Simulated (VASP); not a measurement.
# Cr2B (I4/mcm) in VASP: a series of runs, part 3 of 3

VASP 6.6.1. The steps go on from the part before.

## (4) Relaxation of shape and atoms at fixed volume, PBEsol (8.58 Å³/atom)

This run uses another cell than the first one, of 8.58 Å³/atom.

INCAR

```
  PREC = Accurate
  ENCUT = 600
  EDIFF = 1E-6
  ISMEAR = 0
  SIGMA = 0.1
  LREAL = F
  LASPH = T
  NELM = 60
  ALGO = Fast
  ISIF = 4
  LWAVE = F
  LCHARG = F
  GGA = PS
  IBRION = 2
  NSW = 50
  EDIFFG = -0.01
```

KPOINTS

```
Automatic mesh
0
Gamma
  12 12 12
```

POSCAR

```
Cr2B
1.0
   -2.4908678403      2.4908678403      2.0737593744
    2.4908678403     -2.4908678403      2.0737593744
    2.4908678403      2.4908678403     -2.0737593744
Cr B
4 2
Direct
    0.6649193943      0.1649193943      0.8298387887
    0.1649193943      0.3350806057      0.5000000000
    0.3350806057      0.8350806057      0.1701612113
    0.8350806057      0.6649193943      0.5000000000
    0.2500000000      0.2500000000      0.0000000000
    0.7500000000      0.7500000000      0.0000000000
```

Potentials or basis: VASP PAW PBE potentials, release 64 (Cr_pv, B).

Started as:

```console
> cat potpaw_PBE.64/Cr_pv/POTCAR potpaw_PBE.64/B/POTCAR > POTCAR
> mpirun -np 1 vasp_std > vasp.out
```

OUTCAR:

```text
PREC = Accurate
   ENCUT = 600
   EDIFF = 1E-6
   ISMEAR = 0
   LREAL = F
   LASPH = T
   NELM = 60
   ISIF = 4
   GGA = PS
   IBRION = 2
   NSW = 50
   EDIFFG = -0.01

 ion  position               nearest neighbor table
   1  0.665  0.165  0.830-   5 2.13   6 2.13   5 2.13   6 2.13   3 2.32   3 2.40   3 2.40   2 2.63
                             4 2.63   4 2.63   2 2.63   2 2.65   4 2.65   4 2.65   2 2.65
   2  0.165  0.335  0.500-   6 2.13   5 2.13   5 2.13   6 2.13   4 2.32   4 2.40   4 2.40   3 2.63
                             1 2.63   3 2.63   1 2.63   1 2.65   3 2.65   3 2.65   1 2.65
   3  0.335  0.835  0.170-   5 2.13   6 2.13   5 2.13   6 2.13   1 2.32   1 2.40   1 2.40   4 2.63
                             2 2.63   4 2.63   2 2.63   4 2.65   2 2.65   4 2.65   2 2.65
   4  0.835  0.665  0.500-   5 2.13   6 2.13   6 2.13   5 2.13   2 2.32   2 2.40   2 2.40   3 2.63
                             1 2.63   3 2.63   1 2.63   1 2.65   3 2.65   1 2.65   3 2.65
   5  0.250  0.250  0.000-   6 2.07   6 2.07   1 2.13   3 2.13   2 2.13   2 2.13   4 2.13   4 2.13
                             1 2.13   3 2.13
   6  0.750  0.750  0.000-   5 2.07   5 2.07   1 2.13   3 2.13   2 2.13   4 2.13   2 2.13   4 2.13
                             3 2.13   1 2.13

  LATTYP: Found a body centered tetragonal cell.
 ALAT       =     4.9817356806
 C/A-ratio  =     0.8325449230

  Lattice vectors:

 A1 = (  -2.4908678403,   2.4908678403,   2.0737593744)
 A2 = (   2.4908678403,  -2.4908678403,   2.0737593744)
 A3 = (   2.4908678403,   2.4908678403,  -2.0737593744)

Analysis of symmetry for initial positions (statically):
=====================================================================
 Subroutine PRICEL returns:
 Original cell was already a primitive cell.

 Routine SETGRP: Setting up the symmetry group for a
 body centered tetragonal supercell.

 Subroutine GETGRP returns: Found 16 space group operations
 (whereof  8 operations were pure point group operations)
[... 207 lines left out ...]
    total drift:                                0.000000      0.000000     -0.000000

  FREE ENERGIE OF THE ION-ELECTRON SYSTEM (eV)
  ---------------------------------------------------
  free  energy   TOTEN  =       -57.3721620935 eV

  energy  without entropy=      -57.3481046942  energy(sigma->0) =      -57.36013339

--------------------------------------- Ionic step        2  -------------------------------------------

 number of electron      53.9999997 magnetization

 Free energy of the ion-electron system (eV)
  ---------------------------------------------------
  ext. energy  EPLUGINS =         0.00000000
  ---------------------------------------------------
  free energy    TOTEN  =       -57.37271051 eV

  energy without entropy =      -57.34894003  energy(sigma->0) =      -57.36082527

 E-fermi :  11.9178     XC(G=0): -14.3474

 val. band max:       11.9169143357   @ k =   0.3333   0.3333   0.0833
 cond. band min:      11.9186503814   @ k =  -0.4167   0.5000   0.3333
 fundamental gap:      0.0017360457
 Fermi energy:        11.9178350223

 k-point     1 :       0.0000    0.0000    0.0000
  band No.  band energies     occupation
      1     -31.2892      2.00000
      2     -31.2096      2.00000
      3     -31.2096      2.00000
      4     -31.1899      2.00000
      5     -31.1899      2.00000
      6     -31.1290      2.00000
[... 829 lines left out ...]
     31      13.3872      0.00000
     32      13.6820      0.00000

 [... further k-points ...]

------------------------ aborting loop because EDIFF is reached ----------------------------------------

  FORCE on cell =-STRESS in cart. coord.  units (eV):
  Direction    XX          YY          ZZ          XY          YZ          ZX
  --------------------------------------------------------------------------------------
  -------------------------------------------------------------------------------------
  Total        6.9679570      6.9679570      6.9823425      0.0000000     -0.0000000      0.0000000
  in kB      216.9183623    216.9183623    217.3661954      0.0000000     -0.0000000      0.0000000
  external PRESSURE =     217.0676400 kB  Pullay stress =       0.0000000 kB

 VOLUME and BASIS-vectors are now :
 -----------------------------------------------------------------------------
  energy-cutoff  :      600.00
  volume of cell :       51.47
      direct lattice vectors                 reciprocal lattice vectors
    -2.491147125  2.491147125  2.073294418     0.000000000  0.200710747  0.241162083
     2.491147125 -2.491147125  2.073294418     0.200710747  0.000000000  0.241162083
     2.491147125  2.491147125 -2.073294418     0.200710747  0.200710747  0.000000000

 POSITION                                       TOTAL-FORCE (eV/Angst)
 -----------------------------------------------------------------------------------
      0.81912      3.31027     -0.00000         0.000240      0.000240      0.000000
      1.67203      0.81912      0.00000        -0.000240      0.000240     -0.000000
      1.67203     -0.81912      2.07329        -0.000240     -0.000240     -0.000000
      0.81912      1.67203      2.07329         0.000240     -0.000240     -0.000000
      2.49115      2.49115     -1.03665         0.000000     -0.000000     -0.000000
      2.49115      2.49115      1.03665         0.000000      0.000000     -0.000000
 -----------------------------------------------------------------------------------
    total drift:                               -0.000000      0.000000      0.000000

  FREE ENERGIE OF THE ION-ELECTRON SYSTEM (eV)
  ---------------------------------------------------
  free  energy   TOTEN  =       -57.3727105115 eV

  energy  without entropy=      -57.3489400267  energy(sigma->0) =      -57.36082527

 reached required accuracy - stopping structural energy minimisation
```

OSZICAR:

```text
N       E                     dE             d eps       ncg     rms          rms(c)
DAV:   1     0.708876772797E+03    0.70888E+03   -0.33035E+04 10432   0.231E+03
DAV:   2    -0.156275179376E+02   -0.72450E+03   -0.71362E+03 10440   0.651E+02
DAV:   3    -0.689131989079E+02   -0.53286E+02   -0.52613E+02 14120   0.176E+02
DAV:   4    -0.702223967166E+02   -0.13092E+01   -0.13060E+01 12216   0.288E+01
[... 32 lines left out ...]
RMM:   5    -0.573727168207E+02    0.13072E-04   -0.14674E-04 11170   0.118E-01    0.305E-02
RMM:   6    -0.573727198347E+02   -0.30140E-05   -0.87829E-05 11997   0.886E-02    0.484E-02
RMM:   7    -0.573727095228E+02    0.10312E-04   -0.49302E-05 10839   0.569E-02    0.218E-02
RMM:   8    -0.573727102772E+02   -0.75442E-06   -0.26776E-05 11615   0.298E-02    0.689E-03
RMM:   9    -0.573727105115E+02   -0.23431E-06   -0.40502E-06  7459   0.134E-02
   2 F= -.57372711E+02 E0= -.57360825E+02  d E =-.548418E-03
```

CONTCAR:

```text
Cr2B
   1.00000000000000
    -2.4911471251249075    2.4911471251249075    2.0732944182741089
     2.4911471251249075   -2.4911471251249075    2.0732944182741089
     2.4911471251249075    2.4911471251249075   -2.0732944182741089
  Cr              B
     4     2
Direct
     0.6644066073290702    0.1644066073290701    0.8288132147581421
     0.1644066073290701    0.3355933926709299    0.5000000000000000
     0.3355933926709299    0.8355933926709298    0.1711867852418579
     0.8355933926709298    0.6644066073290702    0.5000000000000000
     0.2500000000000000    0.2500000000000000    1.0000000000000000
     0.7500000000000000    0.7500000000000000    1.0000000000000000

  0.00000000E+00  0.00000000E+00  0.00000000E+00
  0.00000000E+00  0.00000000E+00  0.00000000E+00
  0.00000000E+00  0.00000000E+00  0.00000000E+00
  0.00000000E+00  0.00000000E+00  0.00000000E+00
  0.00000000E+00  0.00000000E+00  0.00000000E+00
  0.00000000E+00  0.00000000E+00  0.00000000E+00
```

It took 7.1 min on 1 thread of Intel Xeon 6975P-C (Granite Rapids), shared host; peak memory 0.4 GiB.

What came out:

```
Free energy               : -57.3727 eV
Energy gained by relaxing : 0.1 meV/atom
Ionic steps               : 2
Pressure after relaxing   : 21.7 GPa
Band gap on the k mesh    : zero (bands 27 and 28 overlap by 0.66 eV)
```

Step by step:
```csv
step,energy change (eV),largest force (eV/Å),pressure (GPa),volume (Å³)
1,0.0000,0.0749,21.85,51.47
2,-0.0005,0.0003,21.71,51.47
```

Final structure:
```cif
data_structure
_symmetry_space_group_name_H-M 'P 1'
_symmetry_Int_Tables_number 1
_cell_length_a 4.0878
_cell_length_b 4.0878
_cell_length_c 4.0878
_cell_angle_alpha 104.906
_cell_angle_beta 104.906
_cell_angle_gamma 119.046
_cell_volume 51.47
loop_
_atom_site_label
_atom_site_type_symbol
_atom_site_fract_x
_atom_site_fract_y
_atom_site_fract_z
_atom_site_occupancy
Cr1 Cr 0.66441 0.16441 0.82881 1
Cr2 Cr 0.16441 0.33559 0.50000 1
Cr3 Cr 0.33559 0.83559 0.17119 1
Cr4 Cr 0.83559 0.66441 0.50000 1
B1 B 0.25000 0.25000 0.00000 1
B2 B 0.75000 0.75000 0.00000 1
```

Caveat: the PAW data sets were made with another functional, which shifts forces and pressure a little; the run has no spin polarisation.

## (5) Relaxation of cell and atoms, PBEsol

This run uses another cell than the first one, of 9.12 Å³/atom.

INCAR

```
SYSTEM = Cr2B
PREC     = Accurate       ! precision mode
ENCUT    = 600            ! plane-wave cutoff, eV
EDIFF    = 1E-7           ! SCF threshold, eV
ISMEAR   = 0              ! smearing method
SIGMA    = 0.1            ! smearing width, eV
LREAL    = .FALSE.        ! projectors in reciprocal space
LASPH    = .TRUE.         ! aspherical terms in the spheres
NELM     = 60             ! most SCF steps
ALGO     = Fast           ! electronic algorithm
ISIF     = 3              ! what is computed and relaxed
LWAVE    = .FALSE.        ! write WAVECAR
LCHARG   = .FALSE.        ! write CHGCAR
GGA      = PS             ! functional
IBRION   = 2              ! ionic algorithm
NSW      = 100            ! ionic steps
EDIFFG   = -0.005         ! ionic threshold
```

KPOINTS

```
Automatic mesh
0
G
  12 12 12
  0 0 0
```

POSCAR

```
Cr2B
1.0
   -2.5422131141      2.5422131141      2.1178166298
    2.5422131141     -2.5422131141      2.1178166298
    2.5422131141      2.5422131141     -2.1178166298
Cr B
4 2
Direct
    0.6655944392      0.1655944392      0.8311888783
    0.1655944392      0.3344055608      0.5000000000
    0.3344055608      0.8344055608      0.1688111217
    0.8344055608      0.6655944392      0.5000000000
    0.2500000000      0.2500000000      0.0000000000
    0.7500000000      0.7500000000      0.0000000000
```

Potentials or basis: VASP PAW PBE potentials, release 64 (Cr_pv, B).

Started as:

```console
> cat potpaw_PBE.64/Cr_pv/POTCAR potpaw_PBE.64/B/POTCAR > POTCAR
> mpirun -np 1 vasp_std > vasp.out
```

OUTCAR:

```text
SYSTEM = Cr2B
   PREC = Accurate
   ENCUT = 600
   EDIFF = 1E-7
   ISMEAR = 0
   LREAL = .FALSE.
   LASPH = .TRUE.
   NELM = 60
   ISIF = 3
   GGA = PS
   IBRION = 2
   NSW = 100
   EDIFFG = -0.005

 ion  position               nearest neighbor table
   1  0.666  0.166  0.831-   5 2.17   6 2.17   5 2.17   6 2.17   3 2.38   3 2.44   3 2.44   4 2.68
                             2 2.68   2 2.68   4 2.68   4 2.71   2 2.71   2 2.71   4 2.71
   2  0.166  0.334  0.500-   5 2.17   5 2.17   6 2.17   6 2.17   4 2.38   4 2.44   4 2.44   1 2.68
                             3 2.68   3 2.68   1 2.68   1 2.71   3 2.71   1 2.71   3 2.71
   3  0.334  0.834  0.169-   5 2.17   6 2.17   5 2.17   6 2.17   1 2.38   1 2.44   1 2.44   4 2.68
                             2 2.68   4 2.68   2 2.68   4 2.71   2 2.71   4 2.71   2 2.71
   4  0.834  0.666  0.500-   6 2.17   6 2.17   5 2.17   5 2.17   2 2.38   2 2.44   2 2.44   3 2.68
                             1 2.68   1 2.68   3 2.68   3 2.71   1 2.71   1 2.71   3 2.71
   5  0.250  0.250  0.000-   6 2.12   6 2.12   1 2.17   3 2.17   2 2.17   2 2.17   4 2.17   4 2.17
                             3 2.17   1 2.17
   6  0.750  0.750  0.000-   5 2.12   5 2.12   1 2.17   3 2.17   4 2.17   4 2.17   2 2.17   2 2.17
                             1 2.17   3 2.17

  LATTYP: Found a body centered tetragonal cell.
 ALAT       =     5.0844262282
 C/A-ratio  =     0.8330602254

  Lattice vectors:

 A1 = (  -2.5422131141,   2.5422131141,   2.1178166298)
 A2 = (   2.5422131141,  -2.5422131141,   2.1178166298)
 A3 = (   2.5422131141,   2.5422131141,  -2.1178166298)

[... 195 lines left out ...]
  Total       -0.0582132     -0.0582132     -0.1217651      0.0000000      0.0000000      0.0000000
  in kB       -1.7035707     -1.7035707     -3.5633712      0.0000000      0.0000000      0.0000000
  external PRESSURE =      -2.3235042 kB  Pullay stress =       0.0000000 kB
[... 147 lines left out ...]
--------------------------------------- Ionic step        5  -------------------------------------------

 number of electron      54.0000016 magnetization

 Free energy of the ion-electron system (eV)
  ---------------------------------------------------
  ext. energy  EPLUGINS =         0.00000000
  ---------------------------------------------------
  free energy    TOTEN  =       -57.58341689 eV

  energy without entropy =      -57.55733273  energy(sigma->0) =      -57.57037481

 E-fermi :  11.0458     XC(G=0): -13.9995

 val. band max:       11.0428785705   @ k =  -0.0833   0.0833   0.0833
 cond. band min:      11.0476635282   @ k =  -0.2500  -0.3333   0.2500
 fundamental gap:      0.0047849577
 Fermi energy:        11.0458359906

 k-point     1 :       0.0000    0.0000    0.0000
  band No.  band energies     occupation
      1     -32.1006      2.00000
      2     -32.0657      2.00000
      3     -32.0657      2.00000
      4     -32.0485      2.00000
      5     -32.0485      2.00000
      6     -31.9640      2.00000
[... 829 lines left out ...]
     31      12.3896      0.00000
     32      12.6624      0.00000

 [... further k-points ...]

------------------------ aborting loop because EDIFF is reached ----------------------------------------

  FORCE on cell =-STRESS in cart. coord.  units (eV):
  Direction    XX          YY          ZZ          XY          YZ          ZX
  --------------------------------------------------------------------------------------
  -------------------------------------------------------------------------------------
  Total       -0.0026334     -0.0026334      0.0052126      0.0000000     -0.0000000      0.0000000
  in kB       -0.0771449     -0.0771449      0.1527028      0.0000000     -0.0000000      0.0000000
  external PRESSURE =      -0.0005290 kB  Pullay stress =       0.0000000 kB
[... 21 lines left out ...]
  FREE ENERGIE OF THE ION-ELECTRON SYSTEM (eV)
  ---------------------------------------------------
  free  energy   TOTEN  =       -57.5834168908 eV

  energy  without entropy=      -57.5573327336  energy(sigma->0) =      -57.57037481

 reached required accuracy - stopping structural energy minimisation
```

It took 29 min on 1 thread of Intel Xeon Platinum 8375C at 2.90GHz (Ice Lake), shared host; peak memory 0.42 GiB.

Results:

* Free energy: -57.5834 eV
* Relaxed volume: 9.12 Å³/atom
* Relaxed cell: a = 4.171 Å, b = 4.171 Å, c = 4.171 Å, α = 104.91°, β = 104.91°, γ = 119.03°
* Space group after relaxing (to 0.1 Å): I4/mcm (No. 140)
* Energy gained by relaxing: 0.0 meV/atom
* Ionic steps: 5
* Pressure after relaxing: 0.0 GPa
* Band gap on the k mesh: zero (bands 27 and 28 overlap by 0.57 eV)

The path:
```csv
step,energy change (eV),largest force (eV/Å),pressure (GPa),volume (Å³)
1,0.0000,0.0369,-0.23,54.75
2,-0.0002,0.0103,0.30,54.64
3,-0.0002,0.0157,0.18,54.66
4,-0.0002,0.0076,-0.10,54.71
5,-0.0002,0.0011,0.00,54.69
```

Final structure:
```
CELL_PARAMETERS angstrom
-2.54183 2.54183 2.11626
2.54183 -2.54183 2.11626
2.54183 2.54183 -2.11626
ATOMIC_POSITIONS crystal
Cr 0.66528 0.16528 0.83056
Cr 0.16528 0.33472 0.50000
Cr 0.33472 0.83472 0.16944
Cr 0.83472 0.66528 0.50000
B 0.25000 0.25000 0.00000
B 0.75000 0.75000 0.00000
```

Caveat: the PAW data sets were made with another functional, which shifts forces and pressure a little; the run has no spin polarisation.

## (6) Relaxation of shape and atoms at fixed volume, PBEsol (10.04 Å³/atom)

This run uses another cell than the first one, of 10.04 Å³/atom.

INCAR

```
PREC = Accurate ; ENCUT = 600
EDIFF = 1E-7 ; ISMEAR = 0
SIGMA = 0.1 ; LREAL = F
LASPH = T ; NELM = 80
ALGO = Fast ; ISIF = 4
LWAVE = F ; LCHARG = F
GGA = PS ; IBRION = 2
NSW = 50 ; EDIFFG = -0.01
```

KPOINTS

```
regular mesh
0
Gamma
  12 12 12
```

POSCAR

```
Cr2B
1.0
   -2.6244550560      2.6244550560      2.1859805072
    2.6244550560     -2.6244550560      2.1859805072
    2.6244550560      2.6244550560     -2.1859805072
Cr B
4 2
Direct
    0.6664081699      0.1664081699      0.8328163399
    0.1664081699      0.3335918301      0.5000000000
    0.3335918301      0.8335918301      0.1671836601
    0.8335918301      0.6664081699      0.5000000000
    0.2500000000      0.2500000000      0.0000000000
    0.7500000000      0.7500000000      0.0000000000
```

Potentials or basis: VASP PAW PBE potentials, release 64 (Cr_pv, B).

Started as:

```console
> cat potpaw_PBE.64/Cr_pv/POTCAR potpaw_PBE.64/B/POTCAR > POTCAR
> mpirun -np 1 vasp_std > vasp.out
```

Wall time 31 min (1 thread of Intel Xeon 8259CL, shared host); peak memory 0.44 GiB.

The run converged. Its results:

```
Free energy                  : -57.1228 eV
Energy gained by relaxing    : 0.1 meV/atom
Ionic steps                  : 3
Pressure after relaxing      : -24.7 GPa
Largest force after relaxing : 0.005 eV/Å
Band gap on the k mesh       : zero (bands 27 and 28 overlap by 0.47 eV)
```

Forces on the atoms (eV/Å):
```
Cr   0.004  0.004  0.000
Cr  -0.004  0.004  0.000
Cr  -0.004 -0.004  0.000
Cr   0.004 -0.004  0.000
B    0.000  0.000  0.000
B    0.000  0.000  0.000
```

Stress tensor (GPa, compression positive):
```
-24.67   0.00   0.00
  0.00 -24.67   0.00
  0.00   0.00 -24.83
```

Step by step:
```csv
step,energy change (eV),largest force (eV/Å),pressure (GPa),volume (Å³)
1,0.0000,0.0608,-24.86,60.23
2,-0.0005,0.0259,-24.78,60.23
3,-0.0006,0.0051,-24.72,60.23
```

Final structure:
```
Cr B
1.0
    -2.62381    2.62381    2.18705
     2.62381   -2.62381    2.18705
     2.62381    2.62381   -2.18705
Cr B
4 2
Cartesian
  0.8766 3.5004 0.0000
  1.7472 0.8766 0.0000
  1.7472 -0.8766 2.1870
  0.8766 1.7472 2.1870
  0.0000 0.0000 1.0935
  0.0000 0.0000 3.2806
```

Levels at points of the mesh, in eV from the Fermi level:
| k point | band 25 | band 26 | band 27 | band 28 | band 29 | band 30 |
| --- | --- | --- | --- | --- | --- | --- |
| (0.00, 0.00, 0.00) | -0.66 | -0.45 | -0.06 | 0.24 | 0.24 | 0.60 |
| (0.50, 0.00, 0.00) | -1.11 | -1.11 | 0.19 | 0.19 | 1.04 | 1.04 |
| (0.50, 0.50, 0.00) | -0.53 | -0.44 | -0.26 | 0.19 | 0.20 | 0.48 |
| (0.50, 0.50, 0.50) | -1.10 | -1.00 | -0.50 | -0.04 | 0.27 | 0.27 |

Caveat: the PAW data sets were made with another functional, which shifts forces and pressure a little; the run has no spin polarisation.

## (7) Summary

| task | cell | cutoff (eV) | gap on the mesh (eV) | pressure (GPa) |
| --- | --- | --- | --- | --- |
| relaxation of cell and atoms | relaxed to 50 GPa from a = 4.001 Å, angles 104.9, 104.9, 119.0°, 6 atoms, atomic positions A | 500 | none | 50.0 |
| relaxation of cell and atoms | relaxed to 25 GPa from a = 4.076 Å, angles 104.9, 104.9, 119.0°, 6 atoms, atomic positions B | 500 | none | 25.0 |
| relaxation of shape and atoms at fixed volume | relaxed from a = 4.088 Å, angles 104.9, 104.9, 119.0°, 6 atoms, atomic positions B | 600 | none | 21.7 |
| relaxation of cell and atoms | relaxed from a = 4.173 Å, angles 104.9, 104.9, 119.0°, 6 atoms, atomic positions C | 600 | none | 0.0 |
| relaxation of shape and atoms at fixed volume | relaxed from a = 4.307 Å, angles 104.9, 104.9, 119.0°, 6 atoms, atomic positions D | 600 | none | -24.7 |

Alike in all rows: level PBEsol; potentials or basis VASP PAW PBE potentials, release 64 (Cr_pv, B); no spin polarisation; k mesh 12 × 12 × 12; smearing gaussian 0.1 eV.

Caveats: the PAW data sets were made with another functional, which shifts forces and pressure a little; the run has no spin polarisation; the cell is relaxed towards a set pressure, so the run minimises the enthalpy, not the energy (at least some runs).

Absolute energies hang on the potentials; compare differences alone.
